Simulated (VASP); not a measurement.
# Ta2O5 (I4/mmm) in VASP: further runs

The runs below take Ta2O5 through single point, with r2SCAN.

Program: VASP 6.6.1. These are calculated values, not measurements. Logs are shortened: lines on timing, memory, paths and dates and some standing lists are left out, and cuts for length are marked.

## 1. The cell of the first run

The structure is tetragonal, space group I4/mmm (No. 139). Conventional cell: a = 4.722 Å, b = 4.722 Å, c = 9.551 Å, α = 90.00°, β = 90.00°, γ = 90.00°. Ta (site symmetry 4mm) has 5 O at 1.74 to 1.88 Å within 2.3 Å. Within 2.5 Å of O (site symmetry 4/mmm) lie 2 Ta at 1.88 Å. Within 2.4 Å of O (site symmetry 2/m) lie 2 Ta at 1.74 Å and 4 O at 2.36 Å.

## 2. Single point, r2SCAN (strain -0.1000 x Voigt [1, 1, 0, 0, 0, 0])

POSCAR reads:

```
Ta2O5
1.0
   -2.3612003036      2.3612003036      4.7757106040
    2.3612003036     -2.3612003036      4.7757106040
    2.3612003036      2.3612003036     -4.7757106040
Ta O
2 5
Direct
    0.1972472310      0.1972472310      0.0000000000
    0.8027527690      0.8027527690      0.0000000000
    0.0000000000      0.0000000000      0.0000000000
    0.5000000000      0.0000000000      0.0000000000
    0.0000000000      0.5000000000      0.0000000000
    0.0000000000      0.0000000000      0.5000000000
    0.5000000000      0.5000000000      0.5000000000
```

INCAR.step1 reads:

```
SYSTEM = Ta2O5
PREC     = Accurate       ! precision mode
ENCUT    = 520            ! plane-wave cutoff, eV
ISMEAR   = 0              ! smearing method
SIGMA    = 0.05           ! smearing width, eV
LREAL    = .FALSE.        ! projectors in reciprocal space
LASPH    = .TRUE.         ! aspherical terms in the spheres
NELM     = 80             ! most SCF steps
NBANDS   = 35             ! bands
GGA      = PE             ! functional
ALGO     = Normal         ! electronic algorithm
EDIFF    = 1E-4           ! SCF threshold, eV
LWAVE    = .TRUE.         ! write WAVECAR
LCHARG   = .FALSE.        ! write CHGCAR
```

INCAR.step2 reads:

```
SYSTEM = Ta2O5
PREC     = Accurate       ! precision mode
ENCUT    = 520            ! plane-wave cutoff, eV
EDIFF    = 1E-6           ! SCF threshold, eV
ISMEAR   = 0              ! smearing method
SIGMA    = 0.05           ! smearing width, eV
LREAL    = .FALSE.        ! projectors in reciprocal space
LASPH    = .TRUE.         ! aspherical terms in the spheres
NELM     = 80             ! most SCF steps
ALGO     = Normal         ! electronic algorithm
ISIF     = 2              ! what is computed and relaxed
LWAVE    = .FALSE.        ! write WAVECAR
LCHARG   = .TRUE.         ! write CHGCAR
METAGGA  = R2SCAN         ! meta-GGA
LMIXTAU  = .TRUE.       
LELF     = .TRUE.         ! ELF
LVHAR    = .TRUE.       
NBANDS   = 35             ! bands
ISTART   = 1
```

KPOINTS reads:

```
Automatic mesh
0
G
  8 8 8
  0 0 0
```

Potentials or basis: VASP PAW PBE potentials, release 64 (Ta_pv, O).

On the command line:

```bash
$ cat potpaw_PBE.64/Ta_pv/POTCAR potpaw_PBE.64/O/POTCAR > POTCAR
$ cp INCAR.step1 INCAR
$ mpirun -np 1 vasp_std > vasp.out
$ cp INCAR.step2 INCAR
$ mpirun -np 1 vasp_std > vasp.out
```

OUTCAR:

```text
SYSTEM = Ta2O5
   PREC = Accurate
   ENCUT = 520
   EDIFF = 1E-6
   ISMEAR = 0
   LREAL = .FALSE.
   LASPH = .TRUE.
   NELM = 80
   ISIF = 2
   METAGGA = R2SCAN
   ISTART = 1

 ion  position               nearest neighbor table
   1  0.197  0.197  0.000-   4 1.74   5 1.74   7 1.74   6 1.74   3 1.88   2 3.49   2 3.49   2 3.49
                             2 3.49
   2  0.803  0.803  0.000-   4 1.74   5 1.74   6 1.74   7 1.74   3 1.88   1 3.49   1 3.49   1 3.49
                             1 3.49
   3  0.000  0.000  0.000-   1 1.88   2 1.88
   4  0.500  0.000  0.000-   1 1.74   2 1.74
   5  0.000  0.500  0.000-   1 1.74   2 1.74
   6  0.000  0.000  0.500-   1 1.74   2 1.74
   7  0.500  0.500  0.500-   2 1.74   1 1.74

  LATTYP: Found a body centered tetragonal cell.
 ALAT       =     4.7224006072
 C/A-ratio  =     2.0225774987

  Lattice vectors:

 A1 = (  -2.3612003036,   2.3612003036,   4.7757106040)
 A2 = (   2.3612003036,  -2.3612003036,   4.7757106040)
 A3 = (   2.3612003036,   2.3612003036,  -4.7757106040)

Analysis of symmetry for initial positions (statically):
=====================================================================
 Subroutine PRICEL returns:
 Original cell was already a primitive cell.

 Routine SETGRP: Setting up the symmetry group for a
 body centered tetragonal supercell.

 Subroutine GETGRP returns: Found 16 space group operations
 (whereof 16 operations were pure point group operations)
 out of a pool of 16 trial point group operations.

The static configuration has the point symmetry D_4h.

Analysis of symmetry for dynamics (positions and initial velocities):
=====================================================================
 Subroutine PRICEL returns:
 Original cell was already a primitive cell.

 Routine SETGRP: Setting up the symmetry group for a
 body centered tetragonal supercell.

 Subroutine GETGRP returns: Found 16 space group operations
 (whereof 16 operations were pure point group operations)
 out of a pool of 16 trial point group operations.

The dynamic configuration has the point symmetry D_4h.

 Subroutine INISYM returns: Found 16 space group operations
 (whereof 16 operations are pure point group operations),
 and found     1 'primitive' translations

----------------------------------------------------------------------------------------

                                     Primitive cell

  volume of cell :     106.5034

  direct lattice vectors                    reciprocal lattice vectors
    -2.361200304  2.361200304  4.775710604     0.000000000  0.211756707  0.104696461
     2.361200304 -2.361200304  4.775710604     0.211756707  0.000000000  0.104696461
     2.361200304  2.361200304 -4.775710604     0.211756707  0.211756707  0.000000000

  length of vectors
     5.827344637  5.827344637  5.827344637     0.236225002  0.236225002  0.299469206

  position of ions in fractional coordinates (direct lattice)
     0.197247231  0.197247231  0.000000000
     0.802752769  0.802752769  0.000000000
     0.000000000  0.000000000  0.000000000
     0.500000000  0.000000000  0.000000000
     0.000000000  0.500000000  0.000000000
     0.000000000  0.000000000  0.500000000
     0.500000000  0.500000000  0.500000000

  ion indices of the primitive-cell ions
   primitive index   ion index
                 1           1
                 2           2
                 3           3
                 4           4
                 5           5
                 6           6
                 7           7

----------------------------------------------------------------------------------------

 KPOINTS: Automatic mesh

Automatic generation of k-mesh.
 Grid dimensions read from file:
 generate k-points for:    8    8    8

 Generating k-lattice:

  Cartesian coordinates                     Fractional coordinates (reciprocal lattice)
     0.000000000  0.026469588  0.013087058     0.125000000  0.000000000  0.000000000
     0.026469588  0.000000000  0.013087058     0.000000000  0.125000000  0.000000000
     0.026469588  0.026469588  0.000000000     0.000000000  0.000000000  0.125000000

  Length of vectors
     0.029528125  0.029528125  0.037433651

  Shift w.r.t. Gamma in fractional coordinates (k-lattice)
     0.000000000  0.000000000  0.000000000

 Subroutine IBZKPT returns following result:
 ===========================================

 Found     59 irreducible k-points:

 Following reciprocal coordinates:
            Coordinates               Weight
  0.000000  0.000000  0.000000      1.000000
  0.125000  0.000000  0.000000      8.000000
  0.250000  0.000000  0.000000      8.000000
  0.375000  0.000000 -0.000000      8.000000
  0.500000  0.000000  0.000000      4.000000
  0.125000  0.125000  0.000000      8.000000
[... 16 lines left out ...]
  0.250000  0.125000  0.125000     16.000000
  0.375000  0.125000  0.125000      8.000000
 [... further k-points ...]
   k-points           NKPTS =     59   k-points in BZ     NKDIM =     59   number of bands    NBANDS=     35
   number of dos      NEDOS =    301   number of ions     NIONS =      7
   total plane-waves  NPLWV = 110592
   dimension x,y,z NGX =    48 NGY =   48 NGZ =   48
   dimension x,y,z NGXF=    96 NGYF=   96 NGZF=   96
   ions per type =               2   5
   NGX,Y,Z   is equivalent  to a cutoff of  13.69, 13.69, 13.69 a.u.
   NGXF,Y,Z  is equivalent  to a cutoff of  27.39, 27.39, 27.39 a.u.
 SYSTEM =  Ta2O5
   PREC   = accura    normal or accurate (medium, high low for compatibility)
   ISTART =      1    job   : 0-new  1-cont  2-samecut
   ICHARG =      0    charge: 1-file 2-atom 10-const
   ISPIN  =      1    spin polarized calculation?
   LNONCOLLINEAR =      F non collinear calculations
   LSORBIT =      F    spin-orbit coupling
   LASPH  =      T    aspherical Exc in radial PAW
   ENCUT  =  520.0 eV  38.22 Ry    6.18 a.u.  10.83 10.83 10.83*2*pi/ulx,y,z
   NELM   =     80;   NELMIN=  2; NELMDL=  0     # of ELM steps
   EDIFF  = 0.1E-05   stopping-criterion for ELM
   LREAL  =      F    real-space projection
   EDIFFG = 0.1E-04   stopping-criterion for IOM
   NSW    =      0    number of steps for IOM
   IBRION =     -1    ionic relax: 0-MD 1-quasi-New 2-CG
   NFREE  =      0    steps in history (QN), initial steepest desc. (CG)
   ISIF   =      2    stress and relaxation
   ISYM   =      2    0-nonsym 1-usesym 2-fastsym
   POTIM  = 0.5000    time-step for ionic-motion
   TEBEG  =    0.0;   TEEND  =   0.0 temperature during run
   PSTRESS=    0.0 pullay stress
   NELECT =      52.0000    total number of electrons
   NUPDOWN=      -1.0000    fix difference up-down
   EMIN   =  10.00;   EMAX   =-10.00  energy-range for DOS
   EFERMI =   0.00;   METHOD = LEGACY
   ISMEAR =     0;   SIGMA  =   0.05  broadening in eV -4-tet -1-fermi 0-gaus
   EFERMI_NEDOS =   21; number of points for ismear=-14 and -15
   IALGO  =     38    algorithm
   IMIX   =      4    mixing-type and parameters
     AMIX     =   0.40;   BMIX     =  1.00
     AMIX_MAG =   1.60;   BMIX_MAG =  1.00
  volume/ion in A,a.u.               =      15.21       102.67
  Fermi-wavevector in a.u.,A,eV,Ry     =   1.289104  2.436054 22.610025  1.661790
  Thomas-Fermi vector in A             =   2.421017
   LORBIT       =      0    0 simple, 1 ext, 2 COOP (PROOUT), +10 PAW based schemes
   METAGGA = R2SCAN    functional components
   LHFCALC =     F    Hartree Fock is set to
   AEXX    =    0.0000 exact exchange contribution
   IVDW    =     0    specifies the selected vdW correction
   LEPSILON=     F    determine dielectric tensor
   LRPA    =     F    only Hartree local field effects (RPA)
 non-spin polarized calculation
 Gauss-broadening in eV      SIGMA  =   0.05
  energy-cutoff  :      520.00
  volume of cell :      106.50
 maximum number of plane-waves:      2897
 NGX is ok and might be reduce to    48
   NGX = 21   NGY = 21   NGZ = 21

 number of electron      52.0000006 magnetization

 Free energy of the ion-electron system (eV)
  ---------------------------------------------------
  ext. energy  EPLUGINS =         0.00000000
  ---------------------------------------------------
  free energy    TOTEN  =      -141.42769228 eV

  energy without entropy =     -141.42769228  energy(sigma->0) =     -141.42769228

 E-fermi :   1.3503     XC(G=0):  -9.5176

 val. band max:        1.0787533559   @ k =   0.0000   0.0000   0.0000
 cond. band min:       3.4842024384   @ k =   0.0000   0.0000   0.0000
 fundamental gap:      2.4054490825
 Fermi energy:         1.3502904347

 k-point     1 :       0.0000    0.0000    0.0000
  band No.  band energies     occupation
      1     -34.8647      2.00000
      2     -34.8647      2.00000
      3     -34.4176      2.00000
      4     -34.4176      2.00000
      5     -34.3565      2.00000
      6     -34.1790      2.00000
[... 27 lines left out ...]
     34      10.5871      0.00000
     35      10.7669      0.00000

 k-point     2 :       0.1250    0.0000    0.0000
  band No.  band energies     occupation
      1     -34.8521      2.00000
      2     -34.8485      2.00000
      3     -34.4556      2.00000
      4     -34.4355      2.00000
      5     -34.3338      2.00000
      6     -34.1795      2.00000
[... 27 lines left out ...]
     34      10.2672      0.00000
     35      10.4462      0.00000

 k-point     3 :       0.2500    0.0000    0.0000
  band No.  band energies     occupation
      1     -34.8152      2.00000
      2     -34.8021      2.00000
      3     -34.5247      2.00000
      4     -34.4861      2.00000
      5     -34.3089      2.00000
      6     -34.1798      2.00000
[... 27 lines left out ...]
     34       9.6107      0.00000
     35       9.8235      0.00000
[... 723 lines left out ...]
 k-point    23 :       0.2500    0.1250    0.1250
  band No.  band energies     occupation
      1     -34.8710      2.00000
      2     -34.7658      2.00000
      3     -34.5630      2.00000
      4     -34.4274      2.00000
      5     -34.3096      2.00000
      6     -34.1865      2.00000
[... 27 lines left out ...]
     34       9.0501      0.00000
     35       9.5638      0.00000

 k-point    24 :       0.3750    0.1250    0.1250
  band No.  band energies     occupation
      1     -34.8317      2.00000
      2     -34.8308      2.00000
      3     -34.4888      2.00000
      4     -34.4813      2.00000
      5     -34.3028      2.00000
      6     -34.1890      2.00000
[... 27 lines left out ...]
     34       8.8429      0.00000
     35       9.3992      0.00000

 [... further k-points ...]
[... 5 lines left out ...]
  --------------------------------------------------------------------------------------
  -------------------------------------------------------------------------------------
  Total       60.1777888     60.1777888     15.6983329      0.0000000     -0.0000000     -0.0000000
  in kB      905.2804762    905.2804762    236.1568045      0.0000000     -0.0000000     -0.0000000
  external PRESSURE =     682.2392523 kB  Pullay stress =       0.0000000 kB

 VOLUME and BASIS-vectors are now :
 -----------------------------------------------------------------------------
  energy-cutoff  :      520.00
  volume of cell :      106.50
      direct lattice vectors                 reciprocal lattice vectors
    -2.361200304  2.361200304  4.775710604     0.000000000  0.211756707  0.104696461
     2.361200304 -2.361200304  4.775710604     0.211756707  0.000000000  0.104696461
     2.361200304  2.361200304 -4.775710604     0.211756707  0.211756707  0.000000000

 POSITION                                       TOTAL-FORCE (eV/Angst)
 -----------------------------------------------------------------------------------
      0.00000      0.00000      1.88399        -0.000000     -0.000000    -10.062037
      0.00000      0.00000      7.66743         0.000000      0.000000     10.062037
      0.00000      0.00000      0.00000         0.000000      0.000000     -0.000000
     -1.18060      1.18060      2.38786         0.000000      0.000000      0.000000
      1.18060     -1.18060      2.38786         0.000000      0.000000     -0.000000
      1.18060      1.18060     -2.38786         0.000000      0.000000     -0.000000
      1.18060      1.18060      2.38786         0.000000      0.000000     -0.000000
 -----------------------------------------------------------------------------------
    total drift:                                0.000000      0.000000     -0.000000

  FREE ENERGIE OF THE ION-ELECTRON SYSTEM (eV)
  ---------------------------------------------------
  free  energy   TOTEN  =      -141.4276922792 eV

  energy  without entropy=     -141.4276922792  energy(sigma->0) =     -141.42769228
```

Wall time 38 min (1 thread of Oxide Virtual Turin-like, shared host); peak memory 0.43 GiB.

What came out:

```yaml
Free_energy: -141.4277 eV
Pressure: 68.2 GPa
Largest_force: 10.062 eV/Å
Band_gap_on_the_k_mesh: 2.41 eV
```

Forces on the atoms (eV/Å):
```
Ta    0.000   0.000 -10.062
Ta    0.000   0.000  10.062
O     0.000   0.000   0.000
O     0.000   0.000   0.000
O     0.000   0.000   0.000
O     0.000   0.000   0.000
O     0.000   0.000   0.000
```

Caveat: the cell differs from its parent crystal (strain -0.1000 x Voigt [1, 1, 0, 0, 0, 0]); the stress differs along the axes, from 24 to 91 GPa; the PAW data sets were made with another functional, which shifts forces and pressure a little; spin-orbit coupling is left out, which moves the levels of the heavy elements. A k mesh can miss the band edges.

## 3. Single point, r2SCAN (strain -0.0750 x Voigt [1, 1, 0, 0, 0, 0])

POSCAR: that of step 2 with these lines changed.

```diff
@@ -2,5 +2,5 @@
 1.0
-   -2.3612003036      2.3612003036      4.7757106040
-    2.3612003036     -2.3612003036      4.7757106040
-    2.3612003036      2.3612003036     -4.7757106040
+   -2.4267892009      2.4267892009      4.7757106040
+    2.4267892009     -2.4267892009      4.7757106040
+    2.4267892009      2.4267892009     -4.7757106040
 Ta O
```

INCAR.step1: that of step 2 with these lines changed.

```diff
@@ -7,3 +7,3 @@
 LASPH    = .TRUE.         ! aspherical terms in the spheres
-NELM     = 80             ! most SCF steps
+NELM     = 100            ! most SCF steps
 NBANDS   = 35             ! bands
```

INCAR.step2: that of step 2 with these lines changed.

```diff
@@ -8,3 +8,3 @@
 LASPH    = .TRUE.         ! aspherical terms in the spheres
-NELM     = 80             ! most SCF steps
+NELM     = 100            ! most SCF steps
 ALGO     = Normal         ! electronic algorithm
@@ -12,7 +12,5 @@
 LWAVE    = .FALSE.        ! write WAVECAR
-LCHARG   = .TRUE.         ! write CHGCAR
+LCHARG   = .FALSE.        ! write CHGCAR
 METAGGA  = R2SCAN         ! meta-GGA
 LMIXTAU  = .TRUE.       
-LELF     = .TRUE.         ! ELF
-LVHAR    = .TRUE.       
 NBANDS   = 35             ! bands
```

KPOINTS reads:

```
regular mesh
0
G
  8 8 8
  0 0 0
```

Potentials or basis: VASP PAW PBE potentials, release 64 (Ta_pv, O).

On the command line:

```bash
$ cat potpaw_PBE.64/Ta_pv/POTCAR potpaw_PBE.64/O/POTCAR > POTCAR
$ cp INCAR.step1 INCAR
$ mpirun -np 1 vasp_std > vasp.out
$ cp INCAR.step2 INCAR
$ mpirun -np 1 vasp_std > vasp.out
```

Wall time 37 min (1 thread of Oxide Virtual Turin-like, shared host); peak memory 0.43 GiB.

It converged, with:

```
Free energy            : -144.2248 eV
Pressure               : 44.9 GPa
Largest force          : 6.505 eV/Å
Band gap on the k mesh : 2.38 eV
```

Forces on the atoms (eV/Å):
```
Ta   0.000  0.000 -6.505
Ta   0.000  0.000  6.505
O    0.000  0.000  0.000
O    0.000  0.000  0.000
O    0.000  0.000  0.000
O    0.000  0.000  0.000
O    0.000  0.000  0.000
```

Stress tensor (GPa, compression positive):
```
59.76  0.00  0.00
 0.00 59.76  0.00
 0.00  0.00 15.27
```

Levels at points of the mesh, in eV from the valence-band top:
| k point | band 23 | band 24 | band 25 | band 26 | band 27 | band 28 | band 29 | band 30 |
| --- | --- | --- | --- | --- | --- | --- | --- | --- |
| (0.00, 0.00, 0.00) | -1.95 | -1.42 | -1.42 | 0.00 | 2.38 | 2.88 | 3.05 | 3.05 |
| (0.50, 0.00, 0.00) | -2.94 | -2.55 | -1.13 | -1.10 | 4.47 | 5.27 | 5.33 | 5.53 |
| (0.50, 0.50, 0.00) | -3.02 | -2.70 | -2.18 | -2.15 | 3.00 | 4.92 | 4.96 | 6.50 |
| (0.50, 0.50, 0.50) | -1.98 | -1.52 | -1.52 | 0.00 | 2.54 | 4.96 | 4.96 | 5.68 |

Caveat: the cell differs from its parent crystal (strain -0.0750 x Voigt [1, 1, 0, 0, 0, 0]); the stress differs along the axes, from 15 to 60 GPa; the PAW data sets were made with another functional, which shifts forces and pressure a little; spin-orbit coupling is left out, which moves the levels of the heavy elements. A k mesh can miss the band edges.
